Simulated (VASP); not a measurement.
# HgPd (P4/mmm) in VASP: single point with r2SCAN

Aim: the single point of HgPd with r2SCAN.

Program: VASP 6.6.1. These are calculated values, not measurements. Logs are shortened: lines on timing, memory, paths and dates and some standing lists are left out, and cuts for length are marked.

### 1 The cell of the first run

Symmetry: P4/mmm, No. 123, tetragonal system. The conventional cell has a = 3.030 Å, b = 3.030 Å, c = 3.692 Å, α = 90.00°, β = 90.00°, γ = 90.00°. Within 3.7 Å of Hg (site symmetry 4/mmm) lie 8 Pd at 2.83 Å and 6 Hg at 3.03 to 3.69 Å. Pd (site symmetry 4/mmm) has 8 Hg at 2.83 Å and 6 Pd at 3.03 to 3.69 Å within 3.7 Å.

### 2 Single point, r2SCAN

Contents of POSCAR:

```
HgPd
1.0
    3.0299525574      0.0000000000      0.0000000000
    0.0000000000      3.0299525574      0.0000000000
    0.0000000000      0.0000000000      3.6920000000
Hg Pd
1 1
Direct
    0.0000000000      0.0000000000      0.0000000000
    0.5000000000      0.5000000000      0.5000000000
```

Contents of INCAR.step1:

```
  PREC = Accurate
  ENCUT = 520
  ISMEAR = 0
  SIGMA = 0.15
  LREAL = False
  LASPH = True
  NELM = 100
  NBANDS = 18
  GGA = PE
  ALGO = Normal
  EDIFF = 1E-4
  LWAVE = True
  LCHARG = False
```

Contents of INCAR.step2:

```
  PREC = Accurate
  ENCUT = 520
  EDIFF = 1E-6
  ISMEAR = 0
  SIGMA = 0.15
  LREAL = False
  LASPH = True
  NELM = 100
  ALGO = Normal
  ISIF = 2
  LWAVE = False
  LCHARG = True
  METAGGA = R2SCAN
  LMIXTAU = True
  LELF = True
  LVHAR = True
  NBANDS = 18
  ISTART = 1
```

Contents of KPOINTS:

```
Automatic mesh
0
Gamma
  16 16 14
```

Potentials or basis: VASP PAW PBE potentials, release 64 (Hg, Pd).

On the command line:

```bash
cat potpaw_PBE.64/Hg/POTCAR potpaw_PBE.64/Pd/POTCAR > POTCAR
cp INCAR.step1 INCAR
mpirun -np 1 vasp_std > vasp.out
cp INCAR.step2 INCAR
mpirun -np 1 vasp_std > vasp.out
```

OUTCAR:

```text
PREC = Accurate
   ENCUT = 520
   EDIFF = 1E-6
   ISMEAR = 0
   LREAL = False
   LASPH = True
   NELM = 100
   ISIF = 2
   METAGGA = R2SCAN
   ISTART = 1

 ion  position               nearest neighbor table
   1  0.000  0.000  0.000-   2 2.83   2 2.83   2 2.83   2 2.83   2 2.83   2 2.83   2 2.83   2 2.83

   2  0.500  0.500  0.500-   1 2.83   1 2.83   1 2.83   1 2.83   1 2.83   1 2.83   1 2.83   1 2.83

  LATTYP: Found a simple tetragonal cell.
 ALAT       =     3.0299525574
 C/A-ratio  =     1.2185009270

  Lattice vectors:

 A1 = (   3.0299525574,   0.0000000000,   0.0000000000)
 A2 = (   0.0000000000,   3.0299525574,   0.0000000000)
 A3 = (   0.0000000000,   0.0000000000,   3.6920000000)

Analysis of symmetry for initial positions (statically):
=====================================================================
 Subroutine PRICEL returns:
 Original cell was already a primitive cell.

 Routine SETGRP: Setting up the symmetry group for a
 simple tetragonal supercell.

 Subroutine GETGRP returns: Found 16 space group operations
 (whereof 16 operations were pure point group operations)
 out of a pool of 16 trial point group operations.

The static configuration has the point symmetry D_4h.

Analysis of symmetry for dynamics (positions and initial velocities):
=====================================================================
 Subroutine PRICEL returns:
 Original cell was already a primitive cell.

 Routine SETGRP: Setting up the symmetry group for a
 simple tetragonal supercell.

 Subroutine GETGRP returns: Found 16 space group operations
 (whereof 16 operations were pure point group operations)
 out of a pool of 16 trial point group operations.

The dynamic configuration has the point symmetry D_4h.

 Subroutine INISYM returns: Found 16 space group operations
 (whereof 16 operations are pure point group operations),
 and found     1 'primitive' translations

----------------------------------------------------------------------------------------

                                     Primitive cell

  volume of cell :      33.8948

  direct lattice vectors                    reciprocal lattice vectors
[... 76 lines left out ...]
   NGXF,Y,Z  is equivalent  to a cutoff of  26.34, 26.34, 25.22 a.u.
 SYSTEM =  unknown system
   PREC   = accura    normal or accurate (medium, high low for compatibility)
   ISTART =      1    job   : 0-new  1-cont  2-samecut
   ICHARG =      0    charge: 1-file 2-atom 10-const
   ISPIN  =      1    spin polarized calculation?
   LNONCOLLINEAR =      F non collinear calculations
   LSORBIT =      F    spin-orbit coupling
   LASPH  =      T    aspherical Exc in radial PAW
   ENCUT  =  520.0 eV  38.22 Ry    6.18 a.u.   5.63  5.63  6.86*2*pi/ulx,y,z
   NELM   =    100;   NELMIN=  2; NELMDL=  0     # of ELM steps
   EDIFF  = 0.1E-05   stopping-criterion for ELM
   LREAL  =      F    real-space projection
   EDIFFG = 0.1E-04   stopping-criterion for IOM
   NSW    =      0    number of steps for IOM
   IBRION =     -1    ionic relax: 0-MD 1-quasi-New 2-CG
   NFREE  =      0    steps in history (QN), initial steepest desc. (CG)
   ISIF   =      2    stress and relaxation
   ISYM   =      2    0-nonsym 1-usesym 2-fastsym
   POTIM  = 0.5000    time-step for ionic-motion
   TEBEG  =    0.0;   TEEND  =   0.0 temperature during run
   PSTRESS=    0.0 pullay stress
   NELECT =      22.0000    total number of electrons
   NUPDOWN=      -1.0000    fix difference up-down
   EMIN   =  10.00;   EMAX   =-10.00  energy-range for DOS
   EFERMI =   0.00;   METHOD = LEGACY
   ISMEAR =     0;   SIGMA  =   0.15  broadening in eV -4-tet -1-fermi 0-gaus
   EFERMI_NEDOS =   21; number of points for ismear=-14 and -15
   IALGO  =     38    algorithm
   IMIX   =      4    mixing-type and parameters
     AMIX     =   0.40;   BMIX     =  1.00
     AMIX_MAG =   1.60;   BMIX_MAG =  1.00
  volume/ion in A,a.u.               =      16.95       114.37
  Fermi-wavevector in a.u.,A,eV,Ry     =   1.417440  2.678573 27.335947  2.009135
  Thomas-Fermi vector in A             =   2.538670
   LORBIT       =      0    0 simple, 1 ext, 2 COOP (PROOUT), +10 PAW based schemes
   METAGGA = R2SCAN    functional components
   LHFCALC =     F    Hartree Fock is set to
   AEXX    =    0.0000 exact exchange contribution
   IVDW    =     0    specifies the selected vdW correction
   LEPSILON=     F    determine dielectric tensor
   LRPA    =     F    only Hartree local field effects (RPA)
 non-spin polarized calculation
 Gauss-broadening in eV      SIGMA  =   0.15
  energy-cutoff  :      520.00
  volume of cell :       33.89
 maximum number of plane-waves:       928
 NGX is ok and might be reduce to    24
   NGX = 11   NGY = 11   NGZ = 13

 number of electron      21.9999999 magnetization

 Free energy of the ion-electron system (eV)
  ---------------------------------------------------
  ext. energy  EPLUGINS =         0.00000000
  ---------------------------------------------------
  free energy    TOTEN  =       -72.67853023 eV

  energy without entropy =      -72.67273947  energy(sigma->0) =      -72.67563485

 E-fermi :   6.9478     XC(G=0): -13.4201

 val. band max:        6.9409987310   @ k =   0.3750   0.1875   0.5000
 cond. band min:       6.9510576532   @ k =   0.5000   0.0000   0.2143
 fundamental gap:      0.0100589222
 Fermi energy:         6.9477945617

 k-point     1 :       0.0000    0.0000    0.0000
  band No.  band energies     occupation
      1      -3.1214      2.00000
      2      -2.1651      2.00000
      3      -1.8244      2.00000
      4      -0.5415      2.00000
      5      -0.5415      2.00000
      6      -0.0674      2.00000
[... 481 lines left out ...]
      5      -0.4829      2.00000
      6       2.3678      2.00000
[... 10 lines left out ...]
     17      19.3414      0.00000
     18      20.5075      0.00000

 [... further k-points ...]
[... 5 lines left out ...]
  --------------------------------------------------------------------------------------
  -------------------------------------------------------------------------------------
  Total        1.2220083      1.2220083      1.4001480      0.0000000      0.0000000      0.0000000
  in kB       57.7632210     57.7632210     66.1837223      0.0000000      0.0000000      0.0000000
  external PRESSURE =      60.5700548 kB  Pullay stress =       0.0000000 kB

 VOLUME and BASIS-vectors are now :
 -----------------------------------------------------------------------------
  energy-cutoff  :      520.00
  volume of cell :       33.89
      direct lattice vectors                 reciprocal lattice vectors
     3.029952557  0.000000000  0.000000000     0.330038171  0.000000000  0.000000000
     0.000000000  3.029952557  0.000000000     0.000000000  0.330038171  0.000000000
     0.000000000  0.000000000  3.692000000     0.000000000  0.000000000  0.270855905

 POSITION                                       TOTAL-FORCE (eV/Angst)
 -----------------------------------------------------------------------------------
      0.00000      0.00000      0.00000         0.000000      0.000000      0.000000
      1.51498      1.51498      1.84600         0.000000      0.000000      0.000000
 -----------------------------------------------------------------------------------
    total drift:                                0.000000      0.000000     -0.000000

  FREE ENERGIE OF THE ION-ELECTRON SYSTEM (eV)
  ---------------------------------------------------
  free  energy   TOTEN  =       -72.6785302326 eV

  energy  without entropy=      -72.6727394650  energy(sigma->0) =      -72.67563485
```

OUTCAR.step1:

```text
PREC = Accurate
   ENCUT = 520
   ISMEAR = 0
   LREAL = False
   LASPH = True
[... 728 lines left out ...]
      0.00000      0.00000      0.00000         0.000000      0.000000      0.000000
      1.51498      1.51498      1.84600         0.000000      0.000000      0.000000
 -----------------------------------------------------------------------------------
    total drift:                                0.000000      0.000000     -0.000000

  FREE ENERGIE OF THE ION-ELECTRON SYSTEM (eV)
  ---------------------------------------------------
  free  energy   TOTEN  =        -5.6460229365 eV

  energy  without entropy=       -5.6403227634  energy(sigma->0) =       -5.64317285
```

OSZICAR.step1:

```text
N       E                     dE             d eps       ncg     rms          rms(c)
DAV:   1     0.151437984683E+03    0.15144E+03   -0.11880E+04 13248   0.122E+03
DAV:   2    -0.296444537417E+01   -0.15440E+03   -0.14609E+03 13422   0.298E+02
DAV:   3    -0.596245880319E+01   -0.29980E+01   -0.29873E+01 14860   0.471E+01
DAV:   4    -0.597545295948E+01   -0.12994E-01   -0.12992E-01 14444   0.277E+00
DAV:   5    -0.597562164271E+01   -0.16868E-03   -0.16868E-03 14336   0.361E-01    0.959E+00
DAV:   6    -0.569023455727E+01    0.28539E+00   -0.63247E-01 13858   0.132E+01    0.764E+00
DAV:   7    -0.565788617981E+01    0.32348E-01   -0.19725E-01 13476   0.419E+00    0.340E+00
DAV:   8    -0.564688354777E+01    0.11003E-01   -0.30633E-02 13508   0.229E+00    0.114E+00
DAV:   9    -0.564604381404E+01    0.83973E-03   -0.54988E-03 13948   0.106E+00    0.130E-01
DAV:  10    -0.564602293651E+01    0.20878E-04   -0.14187E-04 10728   0.100E-01
   1 F= -.56460229E+01 E0= -.56431728E+01  d E =-.570017E-02
```

Run time: 5.6 min. Hardware: 1 thread of Intel Xeon Platinum 8259CL at 2.50GHz (Skylake/Cascade Lake), shared host; peak memory 0.34 GiB.

Results:

```yaml
Free_energy: -72.6785 eV
Pressure: 6.1 GPa
Band_gap_on_the_k_mesh: zero (bands 11 and 12 overlap by 4.02 eV)
```

Stress tensor (GPa, compression positive):
```
5.78 0.00 0.00
0.00 5.78 0.00
0.00 0.00 6.62
```

Levels at points of the mesh, in eV from the Fermi level:
```csv
k point,band 9,band 10,band 11,band 12,band 13,band 14
"(0.00, 0.00, 0.00)",-1.69,-1.69,-1.56,2.87,8.56,8.56
"(0.50, 0.00, 0.00)",-3.67,-2.66,-2.13,0.16,10.45,10.53
"(0.50, 0.50, 0.00)",-1.85,-0.98,-0.03,-0.03,3.20,6.65
"(0.00, 0.00, 0.50)",-2.57,-2.57,-2.00,-1.74,13.35,13.35
"(0.50, 0.00, 0.50)",-1.67,-1.54,-1.45,-0.80,1.97,4.69
"(0.50, 0.50, 0.50)",-1.86,-0.97,1.57,5.67,5.67,6.74
```

Caveat: the cell stands under pressure; the PAW data sets were made with another functional, which shifts forces and pressure a little; spin-orbit coupling is left out, which moves the levels of the heavy elements.
